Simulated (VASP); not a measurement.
# Co2Ge (P6_3/mmc) in VASP: further runs

The runs below take Co2Ge through single point, with PBEsol.

Everything below comes from runs of VASP 6.6.1. Logs are shortened: lines on timing, memory, paths and dates and some standing lists are left out, and cuts for length are marked.

## 1. The cell of the first run

It takes space group P6_3/mmc (No. 194, hexagonal). The conventional cell has a = 3.829 Å, b = 3.829 Å, c = 5.079 Å, α = 90.00°, β = 90.00°, γ = 120.00°. Within 2.9 Å of Co (site symmetry -6m2) lie 5 Ge at 2.21 to 2.54 Å and 6 Co at 2.55 Å. Within 3.4 Å of Co (site symmetry -3m) lie 8 Co at 2.54 to 2.55 Å and 6 Ge at 2.55 Å. Ge (site symmetry -6m2) has 11 Co at 2.21 to 2.55 Å within 2.9 Å.

## 2. Single point, PBEsol (strain -0.030 along x and y, +0.030 along z)

Contents of INCAR:

```
PREC = Accurate
ENCUT = 600
EDIFF = 1E-6
ISMEAR = 0
SIGMA = 0.15
LREAL = F
LASPH = T
NELM = 120
ALGO = Normal
ISIF = 2
LWAVE = F
LCHARG = F
GGA = PS
NBANDS = 41
GGA_COMPAT = F
```

Contents of KPOINTS:

```
regular mesh
0
Gamma
  12 12 10
```

Contents of POSCAR:

```
Co2Ge
1.0
    3.8289957114      0.0000000000      0.0000000000
   -1.9144978557      3.3160075571      0.0000000000
    0.0000000000      0.0000000000      5.0794562008
Co Ge
4 2
Direct
    0.6666666667      0.3333333333      0.2500000000
    0.0000000000      0.0000000000      0.5000000000
    0.0000000000      0.0000000000      0.0000000000
    0.3333333333      0.6666666667      0.7500000000
    0.3333333333      0.6666666667      0.2500000000
    0.6666666667      0.3333333333      0.7500000000
```

Potentials or basis: VASP PAW PBE potentials, release 64 (Co, Ge_d).

The run is started by

```
$ cat potpaw_PBE.64/Co/POTCAR potpaw_PBE.64/Ge_d/POTCAR > POTCAR
$ mpirun -np 1 vasp_std > vasp.out
```

OUTCAR:

```text
PREC = Accurate
   ENCUT = 600
   EDIFF = 1E-6
   ISMEAR = 0
   LREAL = F
   LASPH = T
   NELM = 120
   ISIF = 2
   GGA = PS

 ion  position               nearest neighbor table
   1  0.667  0.333  0.250-   5 2.21   5 2.21   5 2.21   6 2.54   6 2.54   2 2.55   3 2.55   2 2.55
                             3 2.55   2 2.55   3 2.55
   2  0.000  0.000  0.500-   3 2.54   3 2.54   4 2.55   5 2.55   6 2.55   1 2.55   1 2.55   6 2.55
                             4 2.55   5 2.55   1 2.55   6 2.55   4 2.55   5 2.55
   3  0.000  0.000  0.000-   2 2.54   2 2.54   4 2.55   5 2.55   6 2.55   1 2.55   1 2.55   6 2.55
                             4 2.55   5 2.55   1 2.55   6 2.55   4 2.55   5 2.55
   4  0.333  0.667  0.750-   6 2.21   6 2.21   6 2.21   5 2.54   5 2.54   2 2.55   3 2.55   3 2.55
                             2 2.55   3 2.55   2 2.55
   5  0.333  0.667  0.250-   1 2.21   1 2.21   1 2.21   4 2.54   4 2.54   3 2.55   2 2.55   3 2.55
                             2 2.55   3 2.55   2 2.55
   6  0.667  0.333  0.750-   4 2.21   4 2.21   4 2.21   1 2.54   1 2.54   3 2.55   2 2.55   2 2.55
                             3 2.55   2 2.55   3 2.55

  LATTYP: Found a hexagonal cell.
 ALAT       =     3.8289957114
 C/A-ratio  =     1.3265766231

  Lattice vectors:

 A1 = (   3.8289957114,   0.0000000000,   0.0000000000)
 A2 = (  -1.9144978557,   3.3160075571,   0.0000000000)
 A3 = (   0.0000000000,   0.0000000000,   5.0794562008)

Analysis of symmetry for initial positions (statically):
=====================================================================
 Subroutine PRICEL returns:
 Original cell was already a primitive cell.

 Routine SETGRP: Setting up the symmetry group for a
 hexagonal supercell.

 Subroutine GETGRP returns: Found 24 space group operations
 (whereof 12 operations were pure point group operations)
 out of a pool of 24 trial point group operations.

The static configuration has the point symmetry D_3d.
 The point group associated with its full space group is D_6h.

Analysis of symmetry for dynamics (positions and initial velocities):
=====================================================================
 Subroutine PRICEL returns:
 Original cell was already a primitive cell.

 Routine SETGRP: Setting up the symmetry group for a
 hexagonal supercell.

 Subroutine GETGRP returns: Found 24 space group operations
 (whereof 12 operations were pure point group operations)
 out of a pool of 24 trial point group operations.

The dynamic configuration has the point symmetry D_3d.
 The point group associated with its full space group is D_6h.

 Subroutine INISYM returns: Found 24 space group operations
 (whereof 12 operations are pure point group operations),
 and found     1 'primitive' translations

----------------------------------------------------------------------------------------

                                     Primitive cell

  volume of cell :      64.4937

  direct lattice vectors                    reciprocal lattice vectors
     3.828995711  0.000000000  0.000000000     0.261165087  0.150783734  0.000000000
    -1.914497856  3.316007557  0.000000000     0.000000000  0.301567467  0.000000000
     0.000000000  0.000000000  5.079456201     0.000000000  0.000000000  0.196871468

  length of vectors
     3.828995711  3.828995711  5.079456201     0.301567467  0.301567467  0.196871468

  position of ions in fractional coordinates (direct lattice)
     0.666666667  0.333333333  0.250000000
     0.000000000  0.000000000  0.500000000
     0.000000000  0.000000000  0.000000000
     0.333333333  0.666666667  0.750000000
     0.333333333  0.666666667  0.250000000
     0.666666667  0.333333333  0.750000000

  ion indices of the primitive-cell ions
   primitive index   ion index
                 1           1
                 2           2
                 3           3
                 4           4
                 5           5
                 6           6

----------------------------------------------------------------------------------------

 KPOINTS: regular mesh

Automatic generation of k-mesh.
 Grid dimensions read from file:
 generate k-points for:   12   12   10

 Generating k-lattice:

  Cartesian coordinates                     Fractional coordinates (reciprocal lattice)
     0.021763757  0.012565311  0.000000000     0.083333333  0.000000000  0.000000000
     0.000000000  0.025130622  0.000000000     0.000000000  0.083333333  0.000000000
     0.000000000  0.000000000  0.019687147     0.000000000  0.000000000  0.100000000

  Length of vectors
     0.025130622  0.025130622  0.019687147

  Shift w.r.t. Gamma in fractional coordinates (k-lattice)
     0.000000000  0.000000000  0.000000000

 Subroutine IBZKPT returns following result:
 ===========================================

 Found    114 irreducible k-points:

 Following reciprocal coordinates:
            Coordinates               Weight
  0.000000  0.000000  0.000000      1.000000
  0.083333  0.000000  0.000000      6.000000
  0.166667  0.000000  0.000000      6.000000
  0.250000  0.000000  0.000000      6.000000
  0.333333  0.000000  0.000000      6.000000
  0.416667  0.000000  0.000000      6.000000
[... 16 lines left out ...]
  0.250000  0.000000  0.100000     12.000000
  0.333333  0.000000  0.100000     12.000000
 [... further k-points ...]
   k-points           NKPTS =    114   k-points in BZ     NKDIM =    114   number of bands    NBANDS=     41
   number of dos      NEDOS =    301   number of ions     NIONS =      6
   total plane-waves  NPLWV =  43008
   dimension x,y,z NGX =    32 NGY =   32 NGZ =   42
   dimension x,y,z NGXF=    64 NGYF=   64 NGZF=   84
   ions per type =               4   2
   NGX,Y,Z   is equivalent  to a cutoff of  13.89, 13.89, 13.75 a.u.
   NGXF,Y,Z  is equivalent  to a cutoff of  27.79, 27.79, 27.49 a.u.
 SYSTEM =  unknown system
   PREC   = accura    normal or accurate (medium, high low for compatibility)
   ISTART =      0    job   : 0-new  1-cont  2-samecut
   ICHARG =      2    charge: 1-file 2-atom 10-const
   ISPIN  =      1    spin polarized calculation?
   LNONCOLLINEAR =      F non collinear calculations
   LSORBIT =      F    spin-orbit coupling
   LASPH  =      T    aspherical Exc in radial PAW
   ENCUT  =  600.0 eV  44.10 Ry    6.64 a.u.   7.65  7.65 10.14*2*pi/ulx,y,z
   NELM   =    120;   NELMIN=  2; NELMDL= -5     # of ELM steps
   EDIFF  = 0.1E-05   stopping-criterion for ELM
   LREAL  =      F    real-space projection
   EDIFFG = 0.1E-04   stopping-criterion for IOM
   NSW    =      0    number of steps for IOM
   IBRION =     -1    ionic relax: 0-MD 1-quasi-New 2-CG
   NFREE  =      0    steps in history (QN), initial steepest desc. (CG)
   ISIF   =      2    stress and relaxation
   ISYM   =      2    0-nonsym 1-usesym 2-fastsym
   POTIM  = 0.5000    time-step for ionic-motion
   TEBEG  =    0.0;   TEEND  =   0.0 temperature during run
   PSTRESS=    0.0 pullay stress
   NELECT =      64.0000    total number of electrons
   NUPDOWN=      -1.0000    fix difference up-down
   EMIN   =  10.00;   EMAX   =-10.00  energy-range for DOS
   EFERMI =   0.00;   METHOD = LEGACY
   ISMEAR =     0;   SIGMA  =   0.15  broadening in eV -4-tet -1-fermi 0-gaus
   EFERMI_NEDOS =   21; number of points for ismear=-14 and -15
   IALGO  =     38    algorithm
   IMIX   =      4    mixing-type and parameters
     AMIX     =   0.40;   BMIX     =  1.00
     AMIX_MAG =   1.60;   BMIX_MAG =  1.00
  volume/ion in A,a.u.               =      10.75        72.54
  Fermi-wavevector in a.u.,A,eV,Ry     =   1.632910  3.085753 36.278513  2.666396
  Thomas-Fermi vector in A             =   2.724803
   LORBIT       =      0    0 simple, 1 ext, 2 COOP (PROOUT), +10 PAW based schemes
   GGA     = PS    functional components
   LHFCALC =     F    Hartree Fock is set to
   AEXX    =    0.0000 exact exchange contribution
   IVDW    =     0    specifies the selected vdW correction
   LEPSILON=     F    determine dielectric tensor
   LRPA    =     F    only Hartree local field effects (RPA)
 non-spin polarized calculation
 Gauss-broadening in eV      SIGMA  =   0.15
  energy-cutoff  :      600.00
  volume of cell :       64.49
 maximum number of plane-waves:      2211
 NGX is ok and might be reduce to    32
   NGX = 15   NGY = 15   NGZ = 21

 number of electron      64.0000013 magnetization

 Free energy of the ion-electron system (eV)
  ---------------------------------------------------
  ext. energy  EPLUGINS =         0.00000000
  ---------------------------------------------------
  free energy    TOTEN  =       -41.61072140 eV

  energy without entropy =      -41.54180700  energy(sigma->0) =      -41.57626420

 E-fermi :  11.2686     XC(G=0): -13.9404

 val. band max:       11.2656525842   @ k =   0.2500   0.0000   0.1000
 cond. band min:      11.2692385912   @ k =   0.2500   0.1667   0.1000
 fundamental gap:      0.0035860070
 Fermi energy:        11.2685589819

 k-point     1 :       0.0000    0.0000    0.0000
  band No.  band energies     occupation
      1     -13.0678      2.00000
      2     -13.0624      2.00000
      3     -13.0386      2.00000
      4     -13.0386      2.00000
      5     -13.0013      2.00000
      6     -13.0013      2.00000
[... 33 lines left out ...]
     40      16.7381      0.00000
     41      16.7381      0.00000

 k-point     2 :       0.0833    0.0000    0.0000
  band No.  band energies     occupation
      1     -13.0673      2.00000
      2     -13.0619      2.00000
      3     -13.0390      2.00000
      4     -13.0381      2.00000
      5     -13.0022      2.00000
      6     -13.0015      2.00000
[... 33 lines left out ...]
     40      17.0015      0.00000
     41      17.2758      0.00000

 k-point     3 :       0.1667    0.0000    0.0000
  band No.  band energies     occupation
      1     -13.0661      2.00000
      2     -13.0604      2.00000
      3     -13.0398      2.00000
      4     -13.0368      2.00000
      5     -13.0049      2.00000
      6     -13.0021      2.00000
[... 875 lines left out ...]
      2     -13.0585      2.00000
      3     -13.0401      2.00000
      4     -13.0350      2.00000
      5     -13.0083      2.00000
      6     -13.0072      2.00000
[... 33 lines left out ...]
     40      17.6848      0.00000
     41      19.1885      0.00000

 k-point    24 :       0.3333    0.0000    0.1000
  band No.  band energies     occupation
      1     -13.0622      2.00000
      2     -13.0568      2.00000
      3     -13.0411      2.00000
      4     -13.0345      2.00000
      5     -13.0122      2.00000
      6     -13.0081      2.00000
[... 33 lines left out ...]
     40      17.6201      0.00000
     41      19.3174      0.00000

 [... further k-points ...]
[... 5 lines left out ...]
  --------------------------------------------------------------------------------------
  -------------------------------------------------------------------------------------
  Total        7.2292675      7.2292675     -1.7131260      0.0000000      0.0000000      0.0000000
  in kB      179.5921151    179.5921151    -42.5581034      0.0000000      0.0000000      0.0000000
  external PRESSURE =     105.5420423 kB  Pullay stress =       0.0000000 kB

 VOLUME and BASIS-vectors are now :
 -----------------------------------------------------------------------------
  energy-cutoff  :      600.00
  volume of cell :       64.49
      direct lattice vectors                 reciprocal lattice vectors
     3.828995711  0.000000000  0.000000000     0.261165087  0.150783734  0.000000000
    -1.914497856  3.316007557  0.000000000     0.000000000  0.301567467  0.000000000
     0.000000000  0.000000000  5.079456201     0.000000000  0.000000000  0.196871468

 POSITION                                       TOTAL-FORCE (eV/Angst)
 -----------------------------------------------------------------------------------
      1.91450      1.10534      1.26986         0.000000     -0.000000      0.000000
      0.00000      0.00000      2.53973        -0.000000      0.000000      0.000000
      0.00000      0.00000      0.00000        -0.000000      0.000000      0.000000
     -0.00000      2.21067      3.80959        -0.000000      0.000000      0.000000
     -0.00000      2.21067      1.26986        -0.000000     -0.000000      0.000000
      1.91450      1.10534      3.80959         0.000000      0.000000      0.000000
 -----------------------------------------------------------------------------------
    total drift:                               -0.000000      0.000000      0.000000

  FREE ENERGIE OF THE ION-ELECTRON SYSTEM (eV)
  ---------------------------------------------------
  free  energy   TOTEN  =       -41.6107214008 eV

  energy  without entropy=      -41.5418070048  energy(sigma->0) =      -41.57626420
```

Wall time 7.3 min (1 thread of Oxide Virtual Turin-like, shared host); peak memory 0.39 GiB.

What came out:

```yaml
Free_energy: -41.6107 eV
Pressure: 10.6 GPa
Band_gap_on_the_k_mesh: zero (bands 32 and 33 overlap by 0.92 eV)
```

Stress tensor (GPa, compression positive):
```
17.96  0.00  0.00
 0.00 17.96  0.00
 0.00  0.00 -4.26
```

Caveat: the cell differs from its parent crystal (strain -0.030 along x and y, +0.030 along z); the stress differs along the axes, from -4 to 18 GPa; the PAW data sets were made with another functional, which shifts forces and pressure a little; the run has no spin polarisation.

## 3. Single point, PBEsol (strain +0.000 along x and y, -0.030 along z)

Contents of INCAR:

```
SYSTEM = Co2Ge
PREC = Accurate
ENCUT = 600
EDIFF = 1E-6
ISMEAR = 0
SIGMA = 0.15
LREAL = .False.
LASPH = .True.
NELM = 120
ALGO = Normal
ISIF = 2
LWAVE = .False.
LCHARG = .True.
GGA = PS
LELF = .True.
LVHAR = .True.
NBANDS = 41
GGA_COMPAT = .False.
```

Contents of KPOINTS:

```
Automatic mesh
0
Gamma
  12 12 10
  0 0 0
```

POSCAR, as its differences from that of step 2:

```diff
@@ -2,5 +2,5 @@
 1.0
-    3.8289957114      0.0000000000      0.0000000000
-   -1.9144978557      3.3160075571      0.0000000000
-    0.0000000000      0.0000000000      5.0794562008
+    3.9474182592      0.0000000000      0.0000000000
+   -1.9737091296      3.4185644918      0.0000000000
+    0.0000000000      0.0000000000      4.7835655484
 Co Ge
```

Potentials or basis: VASP PAW PBE potentials, release 64 (Co, Ge_d).

The run is started by

```
$ cat potpaw_PBE.64/Co/POTCAR potpaw_PBE.64/Ge_d/POTCAR > POTCAR
$ mpirun -np 1 vasp_std > vasp.out
```

Wall time 7.9 min (1 thread of Oxide Virtual Turin-like, shared host); peak memory 0.38 GiB.

Results (log left out):

| Item | Value |
| --- | --- |
| Free energy | -41.7704 eV |
| Pressure | 7.3 GPa |
| Band gap on the k mesh | zero (bands 32 and 33 overlap by 0.57 eV) |

Stress tensor (GPa, compression positive):
```
 3.88  0.00  0.00
 0.00  3.88  0.00
 0.00  0.00 14.21
```

Levels at points of the mesh, in eV from the Fermi level:
```csv
k point,band 28,band 29,band 30,band 31,band 32,band 33,band 34,band 35,band 36,band 37
"(0.00, 0.00, 0.00)",-0.40,-0.40,-0.11,0.28,0.28,1.18,2.96,3.56,3.69,3.69
"(0.50, 0.00, 0.00)",-0.56,-0.56,-0.47,-0.40,-0.35,-0.20,0.23,0.40,1.94,2.72
"(0.00, 0.00, 0.50)",-0.55,-0.33,-0.33,-0.33,-0.33,2.34,2.34,4.22,4.22,4.22
"(0.50, 0.00, 0.50)",-0.85,-0.80,-0.80,-0.43,-0.43,0.03,0.03,1.89,1.89,3.62
```

Caveat: the cell differs from its parent crystal (strain +0.000 along x and y, -0.030 along z); the stress differs along the axes, from 4 to 14 GPa; the PAW data sets were made with another functional, which shifts forces and pressure a little; the run has no spin polarisation. Spin polarisation is off, so any magnetic state and its effect on volume and gap are missing.

(Continued in part 2 of 2.)
